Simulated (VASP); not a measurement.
# BaWO4 (I4_1/a) in VASP: single point with PBEsol

Aim: the single point of BaWO4 with PBEsol.

All numbers are computed with VASP 6.6.1; they aren't measurements. Logs are shortened: lines on timing, memory, paths and dates and some standing lists are left out, and cuts for length are marked.

## (1) The cell of the first run

Symmetry: I4_1/a, No. 88, tetragonal system. The conventional cell has a = 5.606 Å, b = 5.606 Å, c = 12.553 Å, α = 90.00°, β = 90.00°, γ = 90.00°. Ba (site symmetry -4) has 8 O at 2.71 to 2.76 Å within 3.6 Å. Within 2.4 Å of W (site symmetry -4) lie 4 O at 1.79 Å. O (site symmetry 1) has 1 W at 1.79 Å within 2.4 Å.

## (2) Single point, PBEsol

Contents of INCAR:

```
ALGO     = Normal         # electronic algorithm
EDIFF    = 1E-6           # SCF threshold, eV
ENCUT    = 520            # plane-wave cutoff, eV
GGA      = PS             # functional
ISIF     = 2              # what is computed and relaxed
ISMEAR   = 0              # smearing method
LASPH    = T              # aspherical terms in the spheres
LCHARG   = F              # write CHGCAR
LREAL    = F              # projectors in reciprocal space
LWAVE    = F              # write WAVECAR
NBANDS   = 60             # bands
NELM     = 80             # most SCF steps
PREC     = Accurate       # precision mode
SIGMA    = 0.01           # smearing width, eV
```

Contents of KPOINTS:

```
k-points
0
Gamma
  6 6 6
```

Contents of POSCAR:

```
BaWO4
1.0
   -2.8031530573      2.8031530573      6.2765646668
    2.8031530573     -2.8031530573      6.2765646668
    2.8031530573      2.8031530573     -6.2765646668
Ba W O
2 2 8
Direct
    0.2500000000      0.7500000000      0.5000000000
    0.5000000000      0.5000000000      0.0000000000
    0.7500000000      0.2500000000      0.5000000000
    0.0000000000      0.0000000000      0.0000000000
    0.1517467702      0.0488464608      0.3595764140
    0.6892700468      0.7921703562      0.6404235860
    0.0607299532      0.4578296438      0.8595764140
    0.5421703562      0.4017467702      0.6029003094
    0.2078296438      0.8482532298      0.8970996906
    0.9511535392      0.3107299532      0.1029003094
    0.7988464608      0.9392700468      0.3970996906
    0.5982532298      0.2011535392      0.1404235860
```

Potentials or basis: VASP PAW PBE potentials, release 64 (Ba_sv, W_sv, O).

The run is started by

```sh
> cat potpaw_PBE.64/Ba_sv/POTCAR potpaw_PBE.64/W_sv/POTCAR potpaw_PBE.64/O/POTCAR > POTCAR
> mpirun -np 1 vasp_std > vasp.out
```

OUTCAR:

```text
EDIFF = 1E-6
   ENCUT = 520
   GGA = PS
   ISIF = 2
   ISMEAR = 0
   LASPH = T
   LREAL = F
   NELM = 80
   PREC = Accurate

 ion  position               nearest neighbor table
   1  0.250  0.750  0.500-   5 2.71  10 2.71   6 2.71   9 2.71   7 2.76  11 2.76  12 2.76   8 2.76
                             3 3.96   3 3.96   3 3.96   3 3.96   2 4.21   2 4.21   2 4.21   2 4.21
   2  0.500  0.500  0.000-  11 2.71  12 2.71   7 2.71   8 2.71   6 2.76  10 2.76   5 2.76   9 2.76
                             4 3.96   4 3.96   4 3.96   4 3.96   1 4.21   1 4.21   1 4.21   1 4.21
   3  0.750  0.250  0.500-   8 1.79   7 1.79  12 1.79  11 1.79   1 3.96   1 3.96   1 3.96   1 3.96

   4  0.000  0.000  0.000-   9 1.79   6 1.79   5 1.79  10 1.79   2 3.96   2 3.96   2 3.96   2 3.96

   5  0.152  0.049  0.360-   4 1.79   1 2.71   2 2.76
   6  0.689  0.792  0.640-   4 1.79   1 2.71   2 2.76
   7  0.061  0.458  0.860-   3 1.79   2 2.71   1 2.76
   8  0.542  0.402  0.603-   3 1.79   2 2.71   1 2.76
   9  0.208  0.848  0.897-   4 1.79   1 2.71   2 2.76
  10  0.951  0.311  0.103-   4 1.79   1 2.71   2 2.76
  11  0.799  0.939  0.397-   3 1.79   2 2.71   1 2.76
  12  0.598  0.201  0.140-   3 1.79   2 2.71   1 2.76

  LATTYP: Found a body centered tetragonal cell.
 ALAT       =     5.6063061146
 C/A-ratio  =     2.2391087959

  Lattice vectors:

 A1 = (  -2.8031530573,   2.8031530573,   6.2765646668)
 A2 = (   2.8031530573,  -2.8031530573,   6.2765646668)
 A3 = (   2.8031530573,   2.8031530573,  -6.2765646668)

Analysis of symmetry for initial positions (statically):
=====================================================================
 Subroutine PRICEL returns:
 Original cell was already a primitive cell.

 Routine SETGRP: Setting up the symmetry group for a
 body centered tetragonal supercell.

 Subroutine GETGRP returns: Found  8 space group operations
 (whereof  4 operations were pure point group operations)
 out of a pool of 16 trial point group operations.

The static configuration has the point symmetry S_4 .
 The point group associated with its full space group is C_4h.

Analysis of symmetry for dynamics (positions and initial velocities):
=====================================================================
 Subroutine PRICEL returns:
 Original cell was already a primitive cell.

 Routine SETGRP: Setting up the symmetry group for a
 body centered tetragonal supercell.

 Subroutine GETGRP returns: Found  8 space group operations
 (whereof  4 operations were pure point group operations)
 out of a pool of 16 trial point group operations.

The dynamic configuration has the point symmetry S_4 .
 The point group associated with its full space group is C_4h.

 Subroutine INISYM returns: Found  8 space group operations
 (whereof  4 operations are pure point group operations),
 and found     1 'primitive' translations

----------------------------------------------------------------------------------------

                                     Primitive cell

  volume of cell :     197.2766

  direct lattice vectors                    reciprocal lattice vectors
    -2.803153057  2.803153057  6.276564667     0.000000000  0.178370567  0.079661411
     2.803153057 -2.803153057  6.276564667     0.178370567  0.000000000  0.079661411
     2.803153057  2.803153057 -6.276564667     0.178370567  0.178370567  0.000000000

  length of vectors
     7.423651268  7.423651268  7.423651268     0.195350965  0.195350965  0.252254075

  position of ions in fractional coordinates (direct lattice)
     0.250000000  0.750000000  0.500000000
     0.500000000  0.500000000  0.000000000
     0.750000000  0.250000000  0.500000000
     0.000000000  0.000000000  0.000000000
     0.151746770  0.048846461  0.359576414
     0.689270047  0.792170356  0.640423586
     0.060729953  0.457829644  0.859576414
     0.542170356  0.401746770  0.602900309
     0.207829644  0.848253230  0.897099691
     0.951153539  0.310729953  0.102900309
     0.798846461  0.939270047  0.397099691
     0.598253230  0.201153539  0.140423586

  ion indices of the primitive-cell ions
   primitive index   ion index
                 1           1
                 2           2
                 3           3
                 4           4
                 5           5
                 6           6
                 7           7
                 8           8
                 9           9
                10          10
                11          11
                12          12

----------------------------------------------------------------------------------------

 KPOINTS: k-points

Automatic generation of k-mesh.
 Grid dimensions read from file:
 generate k-points for:    6    6    6

 Generating k-lattice:

  Cartesian coordinates                     Fractional coordinates (reciprocal lattice)
     0.000000000  0.029728428  0.013276902     0.166666667  0.000000000 -0.000000000
     0.029728428  0.000000000  0.013276902     0.000000000  0.166666667 -0.000000000
     0.029728428  0.029728428  0.000000000     0.000000000  0.000000000  0.166666667

  Length of vectors
     0.032558494  0.032558494  0.042042346

  Shift w.r.t. Gamma in fractional coordinates (k-lattice)
     0.000000000  0.000000000  0.000000000

 Subroutine IBZKPT returns following result:
 ===========================================

 Found     36 irreducible k-points:

 Following reciprocal coordinates:
            Coordinates               Weight
  0.000000  0.000000  0.000000      1.000000
  0.166667  0.000000  0.000000      8.000000
  0.333333 -0.000000  0.000000      8.000000
  0.500000 -0.000000  0.000000      4.000000
  0.166667  0.166667  0.000000      8.000000
  0.333333  0.166667  0.000000      8.000000
[... 16 lines left out ...]
  0.333333 -0.333333  0.166667      4.000000
 -0.166667  0.333333  0.166667      8.000000
 [... further k-points ...]
   k-points           NKPTS =     36   k-points in BZ     NKDIM =     36   number of bands    NBANDS=     60
   number of dos      NEDOS =    301   number of ions     NIONS =     12
   total plane-waves  NPLWV = 175616
   dimension x,y,z NGX =    56 NGY =   56 NGZ =   56
   dimension x,y,z NGXF=   112 NGYF=  112 NGZF=  112
   ions per type =               2   2   8
   NGX,Y,Z   is equivalent  to a cutoff of  12.54, 12.54, 12.54 a.u.
   NGXF,Y,Z  is equivalent  to a cutoff of  25.08, 25.08, 25.08 a.u.
 SYSTEM =  unknown system
   PREC   = accura    normal or accurate (medium, high low for compatibility)
   ISTART =      0    job   : 0-new  1-cont  2-samecut
   ICHARG =      2    charge: 1-file 2-atom 10-const
   ISPIN  =      1    spin polarized calculation?
   LNONCOLLINEAR =      F non collinear calculations
   LSORBIT =      F    spin-orbit coupling
   LASPH  =      T    aspherical Exc in radial PAW
   ENCUT  =  520.0 eV  38.22 Ry    6.18 a.u.  13.80 13.80 13.80*2*pi/ulx,y,z
   NELM   =     80;   NELMIN=  2; NELMDL= -5     # of ELM steps
   EDIFF  = 0.1E-05   stopping-criterion for ELM
   LREAL  =      F    real-space projection
   EDIFFG = 0.1E-04   stopping-criterion for IOM
   NSW    =      0    number of steps for IOM
   IBRION =     -1    ionic relax: 0-MD 1-quasi-New 2-CG
   NFREE  =      0    steps in history (QN), initial steepest desc. (CG)
   ISIF   =      2    stress and relaxation
   ISYM   =      2    0-nonsym 1-usesym 2-fastsym
   POTIM  = 0.5000    time-step for ionic-motion
   TEBEG  =    0.0;   TEEND  =   0.0 temperature during run
   PSTRESS=    0.0 pullay stress
   NELECT =      96.0000    total number of electrons
   NUPDOWN=      -1.0000    fix difference up-down
   EMIN   =  10.00;   EMAX   =-10.00  energy-range for DOS
   EFERMI =   0.00;   METHOD = LEGACY
   ISMEAR =     0;   SIGMA  =   0.01  broadening in eV -4-tet -1-fermi 0-gaus
   EFERMI_NEDOS =   21; number of points for ismear=-14 and -15
   IALGO  =     38    algorithm
   IMIX   =      4    mixing-type and parameters
     AMIX     =   0.40;   BMIX     =  1.00
     AMIX_MAG =   1.60;   BMIX_MAG =  1.00
  volume/ion in A,a.u.               =      16.44       110.94
  Fermi-wavevector in a.u.,A,eV,Ry     =   1.287676  2.433355 22.559959  1.658110
  Thomas-Fermi vector in A             =   2.419676
   LORBIT       =      0    0 simple, 1 ext, 2 COOP (PROOUT), +10 PAW based schemes
   GGA     = PS    functional components
   LHFCALC =     F    Hartree Fock is set to
   AEXX    =    0.0000 exact exchange contribution
   IVDW    =     0    specifies the selected vdW correction
   LEPSILON=     F    determine dielectric tensor
   LRPA    =     F    only Hartree local field effects (RPA)
 non-spin polarized calculation
 Gauss-broadening in eV      SIGMA  =   0.01
  energy-cutoff  :      520.00
  volume of cell :      197.28
 maximum number of plane-waves:      5331
   NGX = 27   NGY = 27   NGZ = 27

 number of electron      95.9999996 magnetization

 Free energy of the ion-electron system (eV)
  ---------------------------------------------------
  ext. energy  EPLUGINS =         0.00000000
  ---------------------------------------------------
  free energy    TOTEN  =      -105.11542991 eV

  energy without entropy =     -105.11542991  energy(sigma->0) =     -105.11542991

 E-fermi :   0.7857     XC(G=0):  -9.9504

 val. band max:        0.7207716742   @ k =   0.0000   0.0000   0.0000
 cond. band min:       5.4062121952   @ k =   0.5000   0.5000   0.5000
 fundamental gap:      4.6854405210
 Fermi energy:         0.7857407878

 k-point     1 :       0.0000    0.0000    0.0000
  band No.  band energies     occupation
      1     -72.4033      2.00000
      2     -72.4032      2.00000
      3     -36.8618      2.00000
      4     -36.8618      2.00000
      5     -36.8599      2.00000
      6     -36.8599      2.00000
[... 52 lines left out ...]
     59       7.8248      0.00000
     60       8.2277      0.00000

 k-point     2 :       0.1667    0.0000    0.0000
  band No.  band energies     occupation
      1     -72.4033      2.00000
      2     -72.4032      2.00000
      3     -36.8621      2.00000
      4     -36.8619      2.00000
      5     -36.8601      2.00000
      6     -36.8597      2.00000
[... 52 lines left out ...]
     59       8.0957      0.00000
     60       8.2601      0.00000

 k-point     3 :       0.3333   -0.0000    0.0000
  band No.  band energies     occupation
      1     -72.4033      2.00000
      2     -72.4032      2.00000
      3     -36.8624      2.00000
      4     -36.8619      2.00000
      5     -36.8605      2.00000
      6     -36.8594      2.00000
[... 1312 lines left out ...]
     59       8.0841      0.00000
     60       8.3070      0.00000

 k-point    24 :      -0.1667    0.3333    0.1667
  band No.  band energies     occupation
      1     -72.4033      2.00000
      2     -72.4032      2.00000
      3     -36.8625      2.00000
      4     -36.8620      2.00000
      5     -36.8606      2.00000
      6     -36.8592      2.00000
[... 52 lines left out ...]
     59       7.9782      0.00000
     60       8.1404      0.00000

 [... further k-points ...]
[... 5 lines left out ...]
  --------------------------------------------------------------------------------------
  -------------------------------------------------------------------------------------
  Total        2.7756426      2.7756426      2.7535278      0.0000001      0.0000000      0.0000000
  in kB       22.5423144     22.5423144     22.3627100      0.0000009      0.0000000      0.0000000
  external PRESSURE =      22.4824463 kB  Pullay stress =       0.0000000 kB

 VOLUME and BASIS-vectors are now :
 -----------------------------------------------------------------------------
  energy-cutoff  :      520.00
  volume of cell :      197.28
      direct lattice vectors                 reciprocal lattice vectors
    -2.803153057  2.803153057  6.276564667     0.000000000  0.178370567  0.079661411
     2.803153057 -2.803153057  6.276564667     0.178370567  0.000000000  0.079661411
     2.803153057  2.803153057 -6.276564667     0.178370567  0.178370567  0.000000000

 POSITION                                       TOTAL-FORCE (eV/Angst)
 -----------------------------------------------------------------------------------
      2.80315     -0.00000      3.13828        -0.000000     -0.000000      0.000000
      0.00000      0.00000      6.27656         0.000000     -0.000000      0.000000
     -0.00000      2.80315      3.13828        -0.000000     -0.000000      0.000000
      0.00000      0.00000      0.00000         0.000000     -0.000000      0.000000
      0.71950      1.29639     -0.99787         0.147632      0.245412     -0.205558
      2.08365      1.50676      5.27870        -0.147632     -0.245412     -0.205558
      3.52266      1.29639     -2.14041         0.147632      0.245412      0.205558
      1.29639      2.08365      2.14041         0.245412     -0.147632     -0.205558
      4.30991      0.71950      0.99787        -0.245412      0.147632      0.205558
     -1.50676      2.08365      7.27443         0.245412     -0.147632      0.205558
      1.50676      0.71950      8.41698        -0.245412      0.147632     -0.205558
     -0.71950      1.50676      4.13615        -0.147632     -0.245412      0.205558
 -----------------------------------------------------------------------------------
    total drift:                               -0.000000     -0.000000      0.000000

  FREE ENERGIE OF THE ION-ELECTRON SYSTEM (eV)
  ---------------------------------------------------
  free  energy   TOTEN  =      -105.1154299093 eV

  energy  without entropy=     -105.1154299093  energy(sigma->0) =     -105.11542991
```

Wall time 15 min (1 thread of Intel Xeon 8259CL, shared host); peak memory 0.64 GiB.

Results:

| Quantity | Value |
| --- | --- |
| Free energy | -105.1154 eV |
| Pressure | 2.2 GPa |
| Largest force | 0.353 eV/Å |
| Band gap on the k mesh | 4.69 eV (least direct gap 4.73 eV) |

Forces in eV/Å, atoms in the order of the input:
```
Ba   0.000  0.000  0.000
Ba   0.000  0.000  0.000
W    0.000  0.000  0.000
W    0.000  0.000  0.000
O    0.148  0.245 -0.206
O   -0.148 -0.245 -0.206
O    0.148  0.245  0.206
O    0.245 -0.148 -0.206
O   -0.245  0.148  0.206
O    0.245 -0.148  0.206
O   -0.245  0.148 -0.206
O   -0.148 -0.245  0.206
```

Caveat: the PAW data sets were made with another functional, which shifts forces and pressure a little; spin-orbit coupling is left out, which moves the levels of the heavy elements. A k mesh can miss the band edges.
